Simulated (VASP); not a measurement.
# Band gap of Cu2O (Cuprite): cutoff, mesh and cell

How far does the LDA gap of Cu2O (Cuprite) depend on cutoff, mesh and cell? The starting structure is a measured crystal structure from the Crystallography Open Database. Cell and atoms stay as given unless a step says otherwise.

Main program and level: VASP 6.6.1; Kohn-Sham DFT with plane waves and PAW; LDA.

**1. The structure**

It takes space group Pn-3m (No. 224, cubic). The conventional cell has a = 4.270 Å, b = 4.270 Å, c = 4.270 Å, α = 90.00°, β = 90.00°, γ = 90.00°. Cu has 2 O at 1.85 Å nearest. O has 4 Cu at 1.85 Å nearest. Farther neighbours and most contacts between anions are not listed.

**2. Reference bands**

INCAR reads:

```
SYSTEM = Cu2O
PREC = Accurate
ENCUT = 460
EDIFF = 1E-06
NELM = 100
ISMEAR = 0
SIGMA = 0.03
LREAL = .FALSE.
ALGO = Normal
GGA = CA
NBANDS = 44
LORBIT = 11
LWAVE = .FALSE.
LCHARG = .FALSE.
KPAR = 4
LASPH = .TRUE.
```

POSCAR reads:

```
Cu2O
1.0
    4.2696000000      0.0000000000      0.0000000000
    0.0000000000      4.2696000000      0.0000000000
    0.0000000000      0.0000000000      4.2696000000
Cu O
4 2
Direct
    0.7500000000      0.2500000000      0.7500000000
    0.2500000000      0.7500000000      0.7500000000
    0.7500000000      0.7500000000      0.2500000000
    0.2500000000      0.2500000000      0.2500000000
    0.5000000000      0.5000000000      0.5000000000
    0.0000000000      0.0000000000      0.0000000000
```

KPOINTS reads:

```
Automatic mesh
0
Gamma
6 6 6
0 0 0
```

KPOINTS_OPT reads:

```
Line mode
8
Line-mode
Reciprocal
  0.00000000   0.00000000   0.00000000 GAMMA
  0.00000000   0.50000000   0.00000000 X

  0.00000000   0.50000000   0.00000000 X
  0.50000000   0.50000000   0.00000000 M

  0.50000000   0.50000000   0.00000000 M
  0.00000000   0.00000000   0.00000000 GAMMA

  0.00000000   0.00000000   0.00000000 GAMMA
  0.50000000   0.50000000   0.50000000 R

  0.50000000   0.50000000   0.50000000 R
  0.00000000   0.50000000   0.00000000 X

  0.50000000   0.50000000   0.00000000 M
  0.50000000   0.50000000   0.50000000 R
```

Potentials, in the order of the species: Cu and O (LDA family, release 64).

On the command line:

```
$ mpirun -np 4 vasp_std
```

Output:

```text
[banner, memory and clock lines left out]
running    4 mpi-ranks, on    1 nodes
 distrk:  each k-point on    1 cores,    4 groups
 distr:  one band on    1 cores,    1 groups

 POSCAR found type information on POSCAR CuO
 POSCAR found :  2 types and       6 ions
 LDA part: xc-table for (Slater(with rela. corr.)+CA(PZ))
 , standard interpolation
 POSCAR, INCAR and KPOINTS ok, starting setup
 FFT: planning ... GRIDC
 FFT: planning ... GRID_SOFT
 FFT: planning ... GRID
 WAVECAR not read
 entering main loop
       N       E                     dE             d eps       ncg     rms          rms(c)
DAV:   1     0.538156176346E+03    0.53816E+03   -0.21820E+04  1772   0.187E+03
DAV:   2     0.590262533469E+02   -0.47913E+03   -0.44290E+03  1760   0.395E+02
DAV:   3    -0.330307690371E+02   -0.92057E+02   -0.85828E+02  1940   0.184E+02
DAV:   4    -0.384937508302E+02   -0.54630E+01   -0.53945E+01  2464   0.558E+01
DAV:   5    -0.385568636844E+02   -0.63113E-01   -0.63076E-01  2360   0.663E+00    0.185E+01
DAV:   6    -0.361186793045E+02    0.24382E+01   -0.39927E+01  2268   0.118E+02    0.129E+01
DAV:   7    -0.325101916804E+02    0.36085E+01   -0.12245E+01  2400   0.775E+01    0.279E+00
DAV:   8    -0.325165550314E+02   -0.63634E-02   -0.89274E-01  2236   0.537E+00    0.152E+00
DAV:   9    -0.324799765797E+02    0.36578E-01   -0.59779E-02  2248   0.277E+00    0.517E-01
DAV:  10    -0.324758315292E+02    0.41451E-02   -0.16738E-02  2404   0.185E+00    0.152E-01
DAV:  11    -0.324755735923E+02    0.25794E-03   -0.16428E-03  2544   0.416E-01    0.549E-02
DAV:  12    -0.324755252002E+02    0.48392E-04   -0.20370E-04  2448   0.156E-01    0.134E-02
DAV:  13    -0.324755264937E+02   -0.12934E-05   -0.39541E-05  2548   0.713E-02    0.562E-03
DAV:  14    -0.324755261640E+02    0.32966E-06   -0.26985E-06  1420   0.255E-02
   1 F= -.32475526E+02 E0= -.32475526E+02  d E =-.256443E-17
 Start KPOINTS_OPT (optional k-point list driver)
k-point batch [1-20\48]
       N       E                     dE             ncg
DAV:   1     0.113316906645E+05   -0.10052E+05     1776
DAV:   2     0.213672841589E+04   -0.91950E+04     1768
DAV:   3     0.373813347061E+03   -0.17629E+04     1924
DAV:   4     0.262996693530E+03   -0.11082E+03     2320
DAV:   5     0.261493632359E+03   -0.15031E+01     2148
DAV:   6     0.261459890768E+03   -0.33742E-01     2232
DAV:   7     0.261458584936E+03   -0.13058E-02     2212
DAV:   8     0.261458522820E+03   -0.62116E-04     2016
DAV:   9     0.261458519401E+03   -0.34189E-05     1536
DAV:  10     0.261458518994E+03   -0.40684E-06     1156
[...]
k-point batch [41-48\48]
       N       E                     dE             ncg
DAV:   1     0.246235759880E+05   -0.97911E+04      720
DAV:   2     0.209555356924E+05   -0.36680E+04      704
DAV:   3     0.202691414701E+05   -0.68639E+03      776
DAV:   4     0.202312526420E+05   -0.37889E+02      916
DAV:   5     0.202307063140E+05   -0.54633E+00      860
DAV:   6     0.202306925588E+05   -0.13755E-01      844
DAV:   7     0.202306919242E+05   -0.63460E-03      876
DAV:   8     0.202306918948E+05   -0.29416E-04      784
DAV:   9     0.202306918932E+05   -0.16733E-05      652
DAV:  10     0.202306918930E+05   -0.16735E-06      464
```

Run time: 33 s. Hardware: 4 MPI ranks of AMD EPYC 7R43, shared host; peak memory 0.68 GiB; 2.1 min of CPU time.

The logs omit lines about the potential files and the build; timing stands in the text.

Parts of OUTCAR (step 2):

```text
ion  position               nearest neighbor table
   1  0.750  0.250  0.750-   5 1.85   6 1.85
   2  0.250  0.750  0.750-   5 1.85   6 1.85
   3  0.750  0.750  0.250-   5 1.85   6 1.85
   4  0.250  0.250  0.250-   5 1.85   6 1.85
   5  0.500  0.500  0.500-   1 1.85   2 1.85   3 1.85   4 1.85
   6  0.000  0.000  0.000-   1 1.85   2 1.85   3 1.85   4 1.85

  LATTYP: Found a simple cubic cell.
 ALAT       =     4.2696000000

 Subroutine GETGRP returns: Found 48 space group operations
 (whereof 24 operations were pure point group operations)

The static configuration has the point symmetry T_d .
 The point group associated with its full space group is O_h .

 Found     20 irreducible k-points:

   k-points           NKPTS =     20   k-points in BZ     NKDIM =     20   number of bands    NBANDS=     44

   dimension x,y,z NGX =    30 NGY =   30 NGZ =   30
   dimension x,y,z NGXF=    60 NGYF=   60 NGZF=   60

   ENCUT  =  460.0 eV  33.81 Ry    5.81 a.u.   7.47  7.47  7.47*2*pi/ulx,y,z

   NELECT =      56.0000    total number of electrons

 k-points in reciprocal lattice and weights: Automatic mesh
   0.00000000  0.00000000  0.00000000       0.005
   0.16666667  0.00000000  0.00000000       0.028
   0.33333333  0.00000000  0.00000000       0.028
   0.50000000  0.00000000  0.00000000       0.014
   0.16666667  0.16666667  0.00000000       0.056
   0.33333333  0.16666667  0.00000000       0.111
   0.50000000  0.16666667  0.00000000       0.056
   0.33333333  0.33333333  0.00000000       0.056
   0.50000000  0.33333333  0.00000000       0.056
[...]
0.50000000  0.50000000  0.33333333       0.028
   0.50000000  0.50000000  0.50000000       0.005

 average (electrostatic) potential at core
       1 -67.0687       2 -67.0687       3 -67.0687       4 -67.0687       5 -73.1896
       6 -73.1896

 E-fermi :   4.5330

 k-point     1 :       0.0000    0.0000    0.0000
  band No.  band energies     occupation
    ...
     24       2.8043      2.00000
     25       2.8043      2.00000
     26       4.3629      2.00000
     27       4.3629      2.00000
     28       4.3629      2.00000
     29       4.8923      0.00000
     30       5.6280      0.00000
     31       5.6280      0.00000
     32      12.2257      0.00000
     33      12.2257      0.00000
    ...

 k-point     2 :       0.1667    0.0000    0.0000
  band No.  band energies     occupation
    ...
     24       2.7840      2.00000
     25       2.7840      2.00000
     26       3.5202      2.00000
     27       4.2939      2.00000
     28       4.2939      2.00000
     29       5.1362      0.00000
     30       6.0594      0.00000
     31       6.5222      0.00000
     32      11.7817      0.00000
     33      12.0917      0.00000
    ...

 k-point     3 :       0.3333    0.0000    0.0000
  band No.  band energies     occupation
    ...
     24       2.7080      2.00000
     25       2.9778      2.00000
     26       2.9778      2.00000
     27       4.1081      2.00000
     28       4.1081      2.00000
     29       5.7961      0.00000
     30       7.1166      0.00000
     31       7.1301      0.00000
     32      10.3716      0.00000
     33      11.8239      0.00000
    ...

  Total       -4.2527801     -4.2527801     -4.2527801     -0.0000000      0.0000000      0.0000000
  in kB      -87.5431046    -87.5431046    -87.5431046     -0.0000000      0.0000000      0.0000000
  external PRESSURE =     -87.5431046 kB  Pullay stress =       0.0000000 kB

  energy-cutoff  :      460.00
  volume of cell :       77.83
      direct lattice vectors                 reciprocal lattice vectors
     4.269600000  0.000000000  0.000000000     0.234213978  0.000000000  0.000000000
     0.000000000  4.269600000  0.000000000     0.000000000  0.234213978  0.000000000
     0.000000000  0.000000000  4.269600000     0.000000000  0.000000000  0.234213978

 POSITION                                       TOTAL-FORCE (eV/Angst)
 -----------------------------------------------------------------------------------
      3.20220      1.06740      3.20220         0.000000     -0.000000      0.000000
      1.06740      3.20220      3.20220         0.000000      0.000000     -0.000000
      3.20220      3.20220      1.06740        -0.000000      0.000000      0.000000
      1.06740      1.06740      1.06740        -0.000000     -0.000000      0.000000
      2.13480      2.13480      2.13480         0.000000     -0.000000      0.000000
      0.00000      0.00000      0.00000         0.000000      0.000000      0.000000
 -----------------------------------------------------------------------------------
    total drift:                                0.000000      0.000000      0.000000

  FREE ENERGIE OF THE ION-ELECTRON SYSTEM (eV)
  ---------------------------------------------------
  free  energy   TOTEN  =       -32.4755261640 eV

  energy  without entropy=      -32.4755261640  energy(sigma->0) =      -32.47552616

 total charge
# of ion       s       p       d       tot
------------------------------------------
    1        0.427   0.326   9.229   9.982
    2        0.427   0.326   9.229   9.982
    3        0.427   0.326   9.229   9.982
    4        0.427   0.326   9.229   9.982
    5        1.537   3.462   0.000   4.999
    6        1.537   3.462   0.000   4.999
--------------------------------------------------
tot          4.783   8.228  36.915  49.926

[... 3 further parts left out ...]
```

At this level the cell is under a tension of 8.8 GPa, so at these settings it is away from equilibrium.

The reference gap is 0.529 eV.

**3. Bands with cell and atoms relaxed by LDA**

Against step 2 the input has another starting structure. The cell comes from a relaxation at this level, not shown (73.00 Å³).

INCAR is that of step 2.

POSCAR, as its differences from that of step 2:

```diff
@@ -2,5 +2,5 @@
 1.0
-    4.2696000000      0.0000000000      0.0000000000
-    0.0000000000      4.2696000000      0.0000000000
-    0.0000000000      0.0000000000      4.2696000000
+    4.1793353169      0.0000000000      0.0000000000
+    0.0000000000      4.1793353169      0.0000000000
+    0.0000000000      0.0000000000      4.1793353169
 Cu O
```

KPOINTS is that of step 2.

KPOINTS_OPT is that of step 2.

On the command line:

```
$ mpirun -np 4 vasp_std
```

Output:

```text
[... set-up lines as in an earlier step ...]
 entering main loop
       N       E                     dE             d eps       ncg     rms          rms(c)
DAV:   1     0.536109864013E+03    0.53611E+03   -0.21733E+04  1804   0.190E+03
DAV:   2     0.577038467518E+02   -0.47841E+03   -0.44095E+03  1760   0.397E+02
DAV:   3    -0.337110941001E+02   -0.91415E+02   -0.85383E+02  1872   0.188E+02
DAV:   4    -0.388014269112E+02   -0.50903E+01   -0.50284E+01  2424   0.552E+01
[...]
DAV:  12    -0.326010387502E+02    0.43989E-04   -0.19414E-04  2420   0.148E-01    0.110E-02
DAV:  13    -0.326010400525E+02   -0.13024E-05   -0.28779E-05  2432   0.533E-02    0.472E-03
DAV:  14    -0.326010398666E+02    0.18598E-06   -0.19822E-06  1304   0.214E-02
   1 F= -.32601040E+02 E0= -.32601040E+02  d E =-.163817E-19
 Start KPOINTS_OPT (optional k-point list driver)
k-point batch [1-20\48]
       N       E                     dE             ncg
DAV:   1     0.118934718295E+05   -0.10086E+05     1812
DAV:   2     0.266042829701E+04   -0.92330E+04     1760
DAV:   3     0.884361242923E+03   -0.17761E+04     1884
DAV:   4     0.783491365581E+03   -0.10087E+03     2276
[...]
DAV:   8     0.782051323391E+03   -0.58949E-04     2020
DAV:   9     0.782051320186E+03   -0.32054E-05     1600
DAV:  10     0.782051319799E+03   -0.38705E-06     1212
[...]
k-point batch [41-48\48]
       N       E                     dE             ncg
DAV:   1     0.245472345694E+05   -0.98110E+04      740
DAV:   2     0.208769164866E+05   -0.36703E+04      712
DAV:   3     0.201944891405E+05   -0.68243E+03      772
DAV:   4     0.201604761409E+05   -0.34013E+02      928
DAV:   5     0.201600312583E+05   -0.44488E+00      888
DAV:   6     0.201600214483E+05   -0.98101E-02      936
DAV:   7     0.201600211356E+05   -0.31270E-03      888
DAV:   8     0.201600211233E+05   -0.12276E-04      728
DAV:   9     0.201600211227E+05   -0.63945E-06      616
```

The job ended after 58 s (4 MPI ranks; peak memory 0.66 GiB; 3.8 min of CPU time).

OUTCAR, selected parts (step 3):

```text
  Total       -0.3282151     -0.3282151     -0.3282151     -0.0000000      0.0000000     -0.0000000
  in kB       -7.2035650     -7.2035650     -7.2035650     -0.0000000      0.0000000     -0.0000000
  external PRESSURE =      -7.2035650 kB  Pullay stress =       0.0000000 kB

 POSITION                                       TOTAL-FORCE (eV/Angst)
 -----------------------------------------------------------------------------------
      3.13450      1.04483      3.13450        -0.000000     -0.000000     -0.000000
      1.04483      3.13450      3.13450         0.000000      0.000000      0.000000
      3.13450      3.13450      1.04483        -0.000000     -0.000000      0.000000
      1.04483      1.04483      1.04483        -0.000000      0.000000      0.000000
      2.08967      2.08967      2.08967         0.000000     -0.000000     -0.000000
      0.00000      0.00000      0.00000         0.000000     -0.000000     -0.000000
 -----------------------------------------------------------------------------------
    total drift:                                0.000000      0.000000      0.000000

  FREE ENERGIE OF THE ION-ELECTRON SYSTEM (eV)
  ---------------------------------------------------
  free  energy   TOTEN  =       -32.6010398666 eV

  energy  without entropy=      -32.6010398666  energy(sigma->0) =      -32.60103987

[... 1 part as in an earlier step ...]

[... 2 further parts left out ...]
[key lines of the parts left out:]
E-fermi :   5.2978
```

With cell and atoms relaxed by LDA the gap is 0.691 eV, +0.161 eV from the reference.

**4. Bands with no band path**

Against step 2 the input has no band path (also changed: NBANDS).

INCAR, as its differences from that of step 3:

```diff
@@ -10,3 +10,3 @@
 GGA = CA
-NBANDS = 44
+NBANDS = 34
 LORBIT = 11
```

POSCAR, as its differences from that of step 3:

```diff
@@ -2,5 +2,5 @@
 1.0
-    4.1793353169      0.0000000000      0.0000000000
-    0.0000000000      4.1793353169      0.0000000000
-    0.0000000000      0.0000000000      4.1793353169
+    4.2696000000      0.0000000000      0.0000000000
+    0.0000000000      4.2696000000      0.0000000000
+    0.0000000000      0.0000000000      4.2696000000
 Cu O
```

KPOINTS is that of step 3.

On the command line:

```
$ mpirun -np 4 vasp_std
```

Output:

```text
[... set-up lines as in an earlier step ...]
 entering main loop
       N       E                     dE             d eps       ncg     rms          rms(c)
DAV:   1     0.511325839599E+03    0.51133E+03   -0.23474E+04  1360   0.238E+03
DAV:   2     0.491199235239E+02   -0.46221E+03   -0.44880E+03  1370   0.452E+02
DAV:   3    -0.331113710596E+02   -0.82231E+02   -0.79243E+02  1884   0.217E+02
DAV:   4    -0.384938675049E+02   -0.53825E+01   -0.53048E+01  2088   0.629E+01
[...]
DAV:  13    -0.324755298273E+02   -0.70549E-05   -0.15547E-04  1754   0.201E-01    0.146E-02
DAV:  14    -0.324755262962E+02    0.35311E-05   -0.22325E-05  1716   0.104E-01    0.337E-03
DAV:  15    -0.324755261703E+02    0.12592E-06   -0.84247E-07   804   0.147E-02
   1 F= -.32475526E+02 E0= -.32475526E+02  d E =-.196480E-12
```

It took 22 s on 4 MPI ranks; peak memory 0.56 GiB; 83 s of CPU time.

Parts of OUTCAR (step 4):

```text
  Total       -4.2777262     -4.2777262     -4.2777262      0.0000000     -0.0000000      0.0000000
  in kB      -88.0566165    -88.0566165    -88.0566165      0.0000000     -0.0000000      0.0000000
  external PRESSURE =     -88.0566165 kB  Pullay stress =       0.0000000 kB

 POSITION                                       TOTAL-FORCE (eV/Angst)
 -----------------------------------------------------------------------------------
      3.20220      1.06740      3.20220        -0.000000      0.000000      0.000000
      1.06740      3.20220      3.20220         0.000000     -0.000000      0.000000
      3.20220      3.20220      1.06740        -0.000000      0.000000     -0.000000
      1.06740      1.06740      1.06740         0.000000     -0.000000     -0.000000
      2.13480      2.13480      2.13480        -0.000000      0.000000     -0.000000
      0.00000      0.00000      0.00000        -0.000000      0.000000     -0.000000
 -----------------------------------------------------------------------------------
    total drift:                                0.000000      0.000000      0.000000

  FREE ENERGIE OF THE ION-ELECTRON SYSTEM (eV)
  ---------------------------------------------------
  free  energy   TOTEN  =       -32.4755261703 eV

  energy  without entropy=      -32.4755261703  energy(sigma->0) =      -32.47552617

[... 1 part as in an earlier step ...]

[... 2 further parts left out ...]
[key lines of the parts left out:]
E-fermi :   4.5001
```

With no band path the gap is 0.530 eV, +0.000 eV from the reference, read on the mesh alone.

(Continued in part 2 of 2.)

[Lines on the potential files, build, host, timing and source positions are cut from VASP's logs without a mark.]

[Logs are printed without paths, hosts, clocks, repeated set-up lines and the standing remarks that a program may print on its own settings, such as how far it seeks lower states.]

[Hosts, paths, dates, database ids (printed as entryN), source tags and the programs' standing remarks are cut or masked in the printed files.]
